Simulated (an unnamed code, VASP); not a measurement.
## SnF2 in two plane-wave programs

Aim: how closely do two programs agree when they are given the same cell, functional and k mesh?

Main program and level: unnamed code; plane waves, with VASP 6.6.1 beside it; single point at LDA.

## 1. Set-up

Symmetry: P2_12_12_1, No. 19, orthorhombic system. The conventional cell has a = 4.989 Å, b = 5.139 Å, c = 8.478 Å, α = 90.00°, β = 90.00°, γ = 90.00°. Nearest to Sn lie 4 F at 1.89 to 2.41 Å. Nearest to F lie 2 Sn at 2.40 to 2.41 Å. Nearest to F lie 2 Sn at 1.89 to 2.26 Å. Farther neighbours and most contacts between anions are not listed.

## 2. VASP: single point, LDA

A single point gives forces, pressure and levels at one fixed geometry, so differences don't come from the geometry; what else differs is listed under the comparison.

Lines of VASP's logs that name or quote its potential files are left out.

Input file INCAR:

```
SYSTEM = SnF2
PREC = Accurate
ENCUT = 520
EDIFF = 1E-07
NELM = 100
ISMEAR = 0
SIGMA = 0.01
LREAL = .FALSE.
ALGO = Normal
GGA = CA
NBANDS = 69
LORBIT = 11
LWAVE = .FALSE.
LCHARG = .FALSE.
KPAR = 4
```

Input file POSCAR:

```
SnF2
1.0
    4.9889000000      0.0000000000      0.0000000000
    0.0000000000      5.1392000000      0.0000000000
    0.0000000000      0.0000000000      8.4777000000
Sn F
4 8
Direct
    0.7260000000      0.5230000000      0.3700000000
    0.7740000000      0.4770000000      0.8700000000
    0.2260000000      0.9770000000      0.6300000000
    0.2740000000      0.0230000000      0.1300000000
    0.6220000000      0.7020000000      0.1150000000
    0.8780000000      0.2980000000      0.6150000000
    0.1220000000      0.7980000000      0.8850000000
    0.3780000000      0.2020000000      0.3850000000
    0.4590000000      0.6630000000      0.5040000000
    0.0410000000      0.3370000000      0.0040000000
    0.9590000000      0.8370000000      0.4960000000
    0.5410000000      0.1630000000      0.9960000000
```

Input file KPOINTS:

```
Automatic mesh
0
Gamma
4 4 3
0 0 0
```

The projector-augmented-wave data sets are Sn_d and F (PBE family, release 64).

Command:

```
$ mpirun -np 4 vasp_std
```

Numbers of over 12 decimals in the logs are rounded to 6 here.

What it wrote:

```text
[banner, memory and clock lines left out]
running    4 mpi-ranks, on    1 nodes
 distrk:  each k-point on    1 cores,    4 groups
 distr:  one band on    1 cores,    1 groups

 POSCAR found type information on POSCAR SnF
 POSCAR found :  2 types and      12 ions
|                                                                             |
|               ----> ADVICE to this user running VASP <----                  |
|                                                                             |
|     You enforced a specific xc type in the INCAR file but a different       |
|     [... a line on the potential file left out ...]
|     I HOPE YOU KNOW WHAT YOU ARE DOING!                                     |
|                                                                             |

 LDA part: xc-table for (Slater(with rela. corr.)+CA(PZ))
 , standard interpolation
 POSCAR, INCAR and KPOINTS ok, starting setup
 FFT: planning ... GRIDC
 FFT: planning ... GRID_SOFT
 FFT: planning ... GRID
 WAVECAR not read
 entering main loop
       N       E                     dE             d eps       ncg     rms          rms(c)
DAV:   1     0.174979847122E+04    0.17498E+04   -0.52477E+04  2838   0.226E+03
DAV:   2     0.308781732974E+03   -0.14410E+04   -0.13667E+04  2716   0.716E+02
DAV:   3    -0.359059938822E+02   -0.34469E+03   -0.33026E+03  2721   0.275E+02
DAV:   4    -0.664215602691E+02   -0.30516E+02   -0.30043E+02  2872   0.886E+01
DAV:   5    -0.674091072201E+02   -0.98755E+00   -0.98354E+00  2716   0.173E+01    0.138E+01
DAV:   6    -0.619387613022E+02    0.54703E+01   -0.19249E+01  3542   0.280E+01    0.595E+00
DAV:   7    -0.618310455889E+02    0.10772E+00   -0.17292E+00  2624   0.565E+00    0.317E+00
DAV:   8    -0.617138216794E+02    0.11722E+00   -0.26116E-01  3209   0.283E+00    0.767E-01
DAV:   9    -0.617054055326E+02    0.84161E-02   -0.30713E-02  3676   0.143E+00    0.239E-01
DAV:  10    -0.617061427195E+02   -0.73719E-03   -0.74071E-03  2901   0.576E-01    0.114E-01
DAV:  11    -0.617063663098E+02   -0.22359E-03   -0.77345E-04  2834   0.132E-01    0.478E-02
DAV:  12    -0.617063633489E+02    0.29608E-05   -0.20307E-04  3316   0.117E-01    0.297E-02
DAV:  13    -0.617063658070E+02   -0.24581E-05   -0.47826E-05  2791   0.355E-02    0.199E-02
DAV:  14    -0.617063621671E+02    0.36398E-05   -0.28152E-05  3164   0.365E-02    0.385E-03
DAV:  15    -0.617063623458E+02   -0.17862E-06   -0.39511E-06  2839   0.136E-02    0.233E-03
DAV:  16    -0.617063623528E+02   -0.70377E-08   -0.69103E-07  2439   0.557E-03
   1 F= -.61706362E+02 E0= -.61706362E+02  d E =-.386138E-22
```

From OUTCAR (step 2):

```text
ion  position               nearest neighbor table
   1  0.726  0.523  0.370-   9 1.89  11 2.26   8 2.40   5 2.41   6 2.50
   2  0.774  0.477  0.870-  10 1.89  12 2.26   7 2.40   6 2.41   5 2.50
   3  0.226  0.977  0.630-  11 1.89   9 2.26   6 2.40   7 2.41   8 2.50
   4  0.274  0.023  0.130-  12 1.89  10 2.26   5 2.40   8 2.41   7 2.50
   5  0.622  0.702  0.115-   4 2.40   1 2.41   2 2.50
   6  0.878  0.298  0.615-   3 2.40   2 2.41   1 2.50
   7  0.122  0.798  0.885-   2 2.40   3 2.41   4 2.50
   8  0.378  0.202  0.385-   1 2.40   4 2.41   3 2.50
   9  0.459  0.663  0.504-   1 1.89   3 2.26
  10  0.041  0.337  0.004-   2 1.89   4 2.26
  11  0.959  0.837  0.496-   3 1.89   1 2.26
  12  0.541  0.163  0.996-   4 1.89   2 2.26

  LATTYP: Found a simple orthorhombic cell.
 ALAT       =     4.9889000000
 B/A-ratio  =     1.0301268817
 C/A-ratio  =     1.6993124737

 Subroutine GETGRP returns: Found  4 space group operations
 (whereof  1 operations were pure point group operations)

The static configuration has the point symmetry C_1 .
 The point group associated with its full space group is D_2 .

 Found     18 irreducible k-points:

   k-points           NKPTS =     18   k-points in BZ     NKDIM =     18   number of bands    NBANDS=     69

   dimension x,y,z NGX =    40 NGY =   40 NGZ =   64
   dimension x,y,z NGXF=    80 NGYF=   80 NGZF=  128

   ENCUT  =  520.0 eV  38.22 Ry    6.18 a.u.   9.28  9.56 15.76*2*pi/ulx,y,z

   NELECT =     112.0000    total number of electrons

 k-points in reciprocal lattice and weights: Automatic mesh
   0.00000000  0.00000000  0.00000000       0.021
   0.25000000  0.00000000  0.00000000       0.042
   0.50000000  0.00000000  0.00000000       0.021
   0.00000000  0.25000000  0.00000000       0.042
   0.25000000  0.25000000  0.00000000       0.083
   0.50000000  0.25000000  0.00000000       0.042
   0.00000000  0.50000000  0.00000000       0.021
   0.25000000  0.50000000  0.00000000       0.042
   0.50000000  0.50000000  0.00000000       0.021
[...]
0.25000000  0.50000000  0.33333333       0.083
   0.50000000  0.50000000  0.33333333       0.042

 average (electrostatic) potential at core
       1-103.1394       2-103.1394       3-103.1394       4-103.1394       5 -75.7312
       6 -75.7312       7 -75.7312       8 -75.7312       9 -77.0692      10 -77.0692
      11 -77.0692      12 -77.0692

 E-fermi :   2.2883

 k-point     1 :       0.0000    0.0000    0.0000
  band No.  band energies     occupation
    ...
     52      -0.7809      2.00000
     53      -0.6871      2.00000
     54       1.5100      2.00000
     55       1.8311      2.00000
     56       2.2231      2.00000
     57       5.4404      0.00000
     58       5.9141      0.00000
     59       6.7493      0.00000
     60       6.9944      0.00000
     61       7.5198      0.00000
    ...

 k-point     2 :       0.2500    0.0000    0.0000
  band No.  band energies     occupation
    ...
     52      -0.7381      2.00000
     53      -0.2667      2.00000
     54       1.7066      2.00000
     55       1.7979      2.00000
     56       1.9082      2.00000
     57       5.7068      0.00000
     58       5.8217      0.00000
     59       6.0818      0.00000
     60       6.7369      0.00000
     61       7.6570      0.00000
    ...

 k-point     3 :       0.5000    0.0000    0.0000
  band No.  band energies     occupation
    ...
     52      -0.7891      2.00000
     53       0.8326      2.00000
     54       0.8326      2.00000
     55       1.9425      2.00000
     56       1.9425      2.00000
     57       5.5934      0.00000
     58       5.5934      0.00000
     59       6.4555      0.00000
     60       6.4555      0.00000
     61       7.2736      0.00000
    ...

  Total        8.3535171      3.0850582      2.0381361      0.0000000      0.0000000      0.0000000
  in kB       61.5745983     22.7402684     15.0233025      0.0000000      0.0000000      0.0000000
  external PRESSURE =      33.1127231 kB  Pullay stress =       0.0000000 kB

  energy-cutoff  :      520.00
  volume of cell :      217.36
      direct lattice vectors                 reciprocal lattice vectors
     4.988900000  0.000000000  0.000000000     0.200444988  0.000000000  0.000000000
     0.000000000  5.139200000  0.000000000     0.000000000  0.194582814  0.000000000
     0.000000000  0.000000000  8.477700000     0.000000000  0.000000000  0.117956521

 POSITION                                       TOTAL-FORCE (eV/Angst)
 -----------------------------------------------------------------------------------
      3.62194      2.68780      3.13675         2.015893     -2.109883     -1.357385
      3.86141      2.45140      7.37560        -2.015893      2.109883     -1.357385
      1.12749      5.02100      5.34095         2.015893      2.109883      1.357385
      1.36696      0.11820      1.10210        -2.015893     -2.109883      1.357385
      3.10310      3.60772      0.97494        -0.297043      0.020787      0.180176
      4.38025      1.53148      5.21379         0.297043     -0.020787      0.180176
      0.60865      4.10108      7.50276        -0.297043     -0.020787     -0.180176
      1.88580      1.03812      3.26391         0.297043      0.020787     -0.180176
      2.28991      3.40729      4.27276        -1.865258      1.060369      1.457034
      0.20454      1.73191      0.03391         1.865258     -1.060369      1.457034
      4.78436      4.30151      4.20494        -1.865258     -1.060369     -1.457034
      2.69899      0.83769      8.44379         1.865258      1.060369     -1.457034
 -----------------------------------------------------------------------------------
    total drift:                                0.000000      0.000001      0.000000

  FREE ENERGIE OF THE ION-ELECTRON SYSTEM (eV)
  ---------------------------------------------------
  free  energy   TOTEN  =       -61.7063623528 eV

  energy  without entropy=      -61.7063623528  energy(sigma->0) =      -61.70636235

 total charge
# of ion       s       p       d       tot
------------------------------------------
    1        1.382   0.621  10.097  12.100
    2        1.382   0.621  10.097  12.100
    3        1.382   0.621  10.097  12.100
    4        1.382   0.621  10.097  12.100
    5        1.737   4.287   0.000   6.024
    6        1.737   4.287   0.000   6.024
    7        1.737   4.287   0.000   6.024
    8        1.737   4.287   0.000   6.024
    9        1.740   4.363   0.000   6.104
   10        1.740   4.363   0.000   6.104
   11        1.740   4.363   0.000   6.104
   12        1.740   4.363   0.000   6.104
--------------------------------------------------
tot         19.438  37.085  40.388  96.911

[... 3 further parts left out ...]
```

The PAW data sets were made with PBE, though LDA sets exist; this is a small mismatch.

## 3. The unnamed code: single point, LDA

The unnamed code runs on its default PAW (the set named soft_2) files.

The same cell, functional (in two slightly different forms), mesh and smearing now go to the unnamed code, which takes its cutoff from its data sets.

Input file input.yaml:

```yaml
crystal:
  lattice:
    - [4.9889, 0.0, 0.0]
    - [0.0, 5.1392, 0.0]
    - [0.0, 0.0, 8.4777]
  atoms:
    - { symbol: Sn, position: [0.726, 0.523, 0.37] }
    - { symbol: Sn, position: [0.774, 0.477, 0.87] }
    - { symbol: Sn, position: [0.226, 0.977, 0.63] }
    - { symbol: Sn, position: [0.274, 0.023, 0.13] }
    - { symbol: F, position: [0.622, 0.702, 0.115] }
    - { symbol: F, position: [0.878, 0.298, 0.615] }
    - { symbol: F, position: [0.122, 0.798, 0.885] }
    - { symbol: F, position: [0.378, 0.202, 0.385] }
    - { symbol: F, position: [0.459, 0.663, 0.504] }
    - { symbol: F, position: [0.041, 0.337, 0.004] }
    - { symbol: F, position: [0.959, 0.837, 0.496] }
    - { symbol: F, position: [0.541, 0.163, 0.996] }
hamiltonian:
  xc: lda
  pseudopotentials: { kind: paw }
kpoints:
  mp_grid: { grid: [4, 4, 3] }
scf:
  occupations: { method: gaussian, width: 0.01 }
  n_extra_bands: 7
output:
  forces: true
  stress: true
  eigenvalues: true
  write_density: true
  write_potential: true
  elf: true
  volumetric_format: npy
```

Command:

```
$ dft run input.yaml --threads 4 --pin off --max-ram 9216MiB --backend cpu --events-out ev --progress --plain --runs-dir out
```

What it wrote:

```text
scf.n_extra_bands = 7 over 56 filled bands (N_el = 112.0): the run solves 63 bands
Engine: dft, aarch64-unknown-linux-gnu
Pseudopotentials: kind: paw
Pseudopotential: Sn, paw, valence charge 14, recommended cutoff 420 eV (normal), Sn.paw
Pseudopotential: F, paw, valence charge 7, recommended cutoff 420 eV (normal), F.paw
Functional definition: SPW92
  exchange = slater_x
  correlation = pw_c
Crystal: 12 atoms, lattice volume = 217.359 Å³
Basis set: ecut = 420 eV, 4245 PW (Γ)
Bands: 63, of which v1, the nominal top of the filled ones, is band 56 counted from 1 (55 counted from 0)
Symmetry: 4 space group operations
Space group: P212121 (ITA 19), of the structure as read, at distance tolerance 6.0e-5 Å
k-points: 18 of 48 (time reversal used)
Non-local potential: Sn, projectors of the file, l = 0: 2, l = 1: 2, l = 2: 2, l = 3: 2
Non-local potential: F, projectors of the file, l = 0: 2, l = 1: 2, l = 2: 1
PAW form: soft (Blöchl's): semilocal exchange-correlation on the pseudo side does not see the compensation charge
PAW frozen core: Sn, regenerated for the run's functional, and the local potential with it (the file was generated under x = pbe(κ = 0.804, μ = 0.219515), c = pbe(β = 0.066725))
PAW frozen core: F, regenerated for the run's functional, and the local potential with it (the file was generated under x = pbe(κ = 0.804, μ = 0.219515), c = pbe(β = 0.066725))
PAW one-centre angular grid: Sn, 590 points (default); XC on 64 Gauss nodes
PAW one-centre angular grid: F, 110 points (default); XC on 64 Gauss nodes
Initial density: superposition of atomic densities (neutral atoms: chi_scale 0, normalization atom), corrected by the library's trained network
Initial wavefunctions: pseudopotential atomic-orbital guess
Functional: x = slater, c = lda
SCF iter   1: F=—  HF=-29870.595262 eV  |F-HF|=—  |Δ(HF+E_count)|=         —  Δρ=1.74e-2  dr2=4.77e-1  ethr=1.77e-3  ⟨swp⟩=6.1  Hψ=4711  notcnv=0
preconditioner: auto → Resta (q_TF=auto, 2.443 Å⁻¹)  ε∞=3.5  [insulator: Δε(μ)=2.772 eV  Ē_g=16.851 eV  σ=0.010 eV  W_gap=1.00  n_scr=46 (ndim 8)  ℏωp=26.7 eV  f_vac=0.142  D(μ)=0.00/eV (n_scr^D=0)  ε∞_Penn≈3.5]
SCF iter   2: F=—  HF=-29870.473446 eV  |F-HF|=—  |Δ(HF+E_count)|=   1.22e-1  Δρ=5.94e-3  dr2=3.04e-2  ethr=4.26e-4  ⟨swp⟩=2.0  Hψ=2363  notcnv=0  defer=49
SCF iter   3: F=—  HF=-29870.464907 eV  |F-HF|=—  |Δ(HF+E_count)|=   8.54e-3  Δρ=1.82e-3  dr2=4.19e-3  ethr=2.71e-5  ⟨swp⟩=2.0  Hψ=2098  notcnv=0  defer=49
SCF iter   4: F=—  HF=-29870.463792 eV  |F-HF|=—  |Δ(HF+E_count)|=   1.12e-3  Δρ=7.41e-4  dr2=7.55e-4  ethr=3.74e-6  ⟨swp⟩=3.0  Hψ=2168  notcnv=0  defer=49
SCF iter   5: F=—  HF=-29870.463614 eV  |F-HF|=—  |Δ(HF+E_count)|=   1.78e-4  Δρ=1.56e-4  dr2=4.12e-5  ethr=6.74e-7  ⟨swp⟩=2.1  Hψ=2128  notcnv=0  defer=49
SCF iter   6: F=—  HF=-29870.463649 eV  |F-HF|=—  |Δ(HF+E_count)|=   3.50e-5  Δρ=3.91e-5  dr2=2.83e-6  ethr=3.68e-8  ⟨swp⟩=2.4  Hψ=1515  notcnv=0  defer=49
SCF iter   7: F=—  HF=-29870.463651 eV  |F-HF|=—  |Δ(HF+E_count)|=   1.32e-6  Δρ=8.16e-6  dr2=1.73e-7  ethr=2.53e-9  ⟨swp⟩=2.3  Hψ=1545  notcnv=0  defer=49
SCF iter   8: F=-29870.463651 eV  HF=-29870.463651 eV  |F-HF|=1.27e-9  |Δ(HF+E_count)|=   5.25e-8  Δρ=2.05e-6  dr2=1.08e-8  ethr=8.93e-11  ⟨swp⟩=14.9  Hψ=8368  notcnv=0
SCF 1 converged in 8 iterations: F = -29870.463651 eV  dr2 = 1.08e-8
  greatest PAW one-centre occupation: 0.995 electrons in one spin orbital (limit 2), on the Sn atom at site 0 (counted from 0), in its partial waves of l = 2
SCF converged after 8 iterations
Free energy (F): -29870.463651 eV
Harris-Foulkes:  -29870.463651 eV  (|F-HF|=1.27e-9)
Internal energy: -29870.463651 eV  (E = F + TS)
E sigma→0 (E₀):  -29870.463651 eV
Fermi energy:    5.904454 eV
--- Per-component energies (eV) ---
  E_band       = -898.873481
  E_kinetic    = 2388.400394
  E_local      = -9688.883979  (includes V_loc(G=0)·N_el)
  E_nonlocal   = 493.757055
  E_hartree    = 4522.919131
  E_xc         = -2140.129567
  E_vxc        = -1200.918577  (∫ρ·V_xc dr)
  E_paw        = -17468.117407  (= ΣΔE_a)
  E_vpaw       = -1937.085144  (= ΣTr[D̂ρ^β])
  E_aug_tail   = 0.016166  (compensation charges beyond the density's cutoff)
  E_ewald      = -7981.031050
  E_core_change = 2.605607  (= ΣΔE_core)
  E_smearing   = -0.000000  (= −TS)
  E_closure    = -0.000000  (closes the sum)
  Σ components = -29870.463651   (vs F -29870.463651, Δ=0.00e0)
--- Forces (eV/Å), atoms counted from 1 ---
  atom   1  Sn     1.86510968    -2.01783555    -1.22832390
  atom   2  Sn    -1.86510968     2.01783555    -1.22832390
  atom   3  Sn     1.86510968     2.01783555     1.22832390
  atom   4  Sn    -1.86510968    -2.01783555     1.22832390
  atom   5  F     -0.30188608     0.02025353     0.19823698
  atom   6  F      0.30188608    -0.02025353     0.19823698
  atom   7  F     -0.30188608    -0.02025353    -0.19823698
  atom   8  F      0.30188608     0.02025353    -0.19823698
  atom   9  F     -1.73459230     0.99558440     1.34896134
  atom  10  F      1.73459230    -0.99558440     1.34896134
  atom  11  F     -1.73459230    -0.99558440    -1.34896134
  atom  12  F      1.73459230     0.99558440    -1.34896134
  max |Σ_I F_I| component: 4.44e-16 eV/Å
--- Stress (GPa, compression-positive) ---
        5.794772       0.000000       0.000000
        0.000000       2.249555       0.000000
        0.000000       0.000000       1.158351
  P = ⅓ Tr σ = 3.0676 GPa (30.676 kbar)
--- Band table (eV; the first three rows and the last of 18) ---
  k-point 0: bands = [... 52 lower, 1.6180, 3.7872, 4.1088, 4.4866, 7.7548, 8.2299, 9.0569, 9.2992, ... 3 higher]
  k-point 1: bands = [... 52 lower, 1.8852, 3.0048, 4.3780, 4.4670, 8.0939, 8.5994, 8.8052, 9.4332, ... 3 higher]
  k-point 2: bands = [... 52 lower, 2.1075, 3.8659, 4.0570, 4.0829, 7.9489, 8.1627, 8.4270, 9.0523, ... 3 higher]
  k-point 17: bands = [... 52 lower, 3.6302, 3.6302, 3.8792, 3.8792, 7.5838, 7.5838, 8.1983, 8.1983, ... 3 higher]
```

Wall time 6.9 s (4 threads of Arm Neoverse V2, shared host); peak memory 0.67 GiB; 26 s of CPU time.

Reading the cycles: dr2 is the Hartree energy of the density residual (eV), the measure of convergence; HF is the Harris–Foulkes estimate of the energy, which meets the free energy F at convergence.

The run ends at a pressure of 3.07 GPa, with forces up to 3.0 eV/Å.

## 4. Comparison

Known differences besides the PAW data sets themselves: the two LDA forms differ slightly; the cutoff is 420 eV in the unnamed code and 520 eV in VASP; the unnamed code makes its cores anew for this functional, VASP keeps those of its PBE data sets. Total energies have different zeros and are not compared.

The two programs side by side:

```csv
quantity,unnamed code,VASP,difference
pressure (GPa),3.07,3.31,-0.24
gap on the k mesh (eV),2.836,2.786,+0.050
```

Forces on 10 of the 12 atoms, picked by the larger force of the two programs (eV/Å; atoms numbered as in POSCAR):

```csv
atom,"unnamed code x, y, z","VASP x, y, z"
Sn1,"1.865, -2.018, -1.228","2.016, -2.110, -1.357"
Sn2,"-1.865, 2.018, -1.228","-2.016, 2.110, -1.357"
Sn3,"1.865, 2.018, 1.228","2.016, 2.110, 1.357"
Sn4,"-1.865, -2.018, 1.228","-2.016, -2.110, 1.357"
F7,"-0.302, -0.020, -0.198","-0.297, -0.021, -0.180"
F8,"0.302, 0.020, -0.198","0.297, 0.021, -0.180"
F9,"-1.735, 0.996, 1.349","-1.865, 1.060, 1.457"
F10,"1.735, -0.996, 1.349","1.865, -1.060, 1.457"
F11,"-1.735, -0.996, -1.349","-1.865, -1.060, -1.457"
F12,"1.735, 0.996, -1.349","1.865, 1.060, -1.457"
```

The forces differ by 95 meV/Å r.m.s., which is 6.9 % of the r.m.s. force of 1.38 eV/Å (both taken over all components). The unnamed code's pressure holds a Pulay correction of 0.67 GPa; VASP's holds none.

## 5. What moves the difference

The difference is large enough to ask for its cause, so further runs change the set-up of one program at a time, as the table lists.

```csv
run,r.m.s. force difference (% of the r.m.s. force)
as above,6.9
"cores kept as stored, as VASP does, whose cores stay as stored",6.6
The unnamed code's larger PAW set (cutoff 1300 eV),6.7
norm-conserving potentials (cutoff 1143 eV),2.2
```

Wall times of the further runs, in the table's order: the unnamed code 4.7 s, the unnamed code 41 s and the unnamed code 22 s, on 4 threads of Arm Neoverse V2, shared host.

## 6. What came out

```
r.m.s. force difference (single point, LDA)         : 6.9 % of the r.m.s. force
difference in gap on the k mesh (single point, LDA) : 0.050 eV
```

What this shows: The r.m.s. force difference is 6.9 % of the r.m.s. force (single point, LDA), beyond the 3 % picked in this series as the mark of a large difference. For single point, LDA: with norm-conserving potentials (cutoff 1143 eV) the r.m.s. force difference shrinks in size, from 6.9 to 2.2 % of the r.m.s. force. 1 further run on this material is not shown. Differences of this kind measure data sets and numerical settings, not the functional's error against experiment.

[Lines on the potential files, build, host, timing and source positions are cut from VASP's logs without a mark.]

[Logs are printed without paths, hosts, clocks, repeated set-up lines and the standing remarks that a program may print on its own settings, such as how far it seeks lower states.]

[Hosts, paths, dates, database ids (printed as entryN), source tags and the programs' standing remarks are cut or masked in the printed files.]
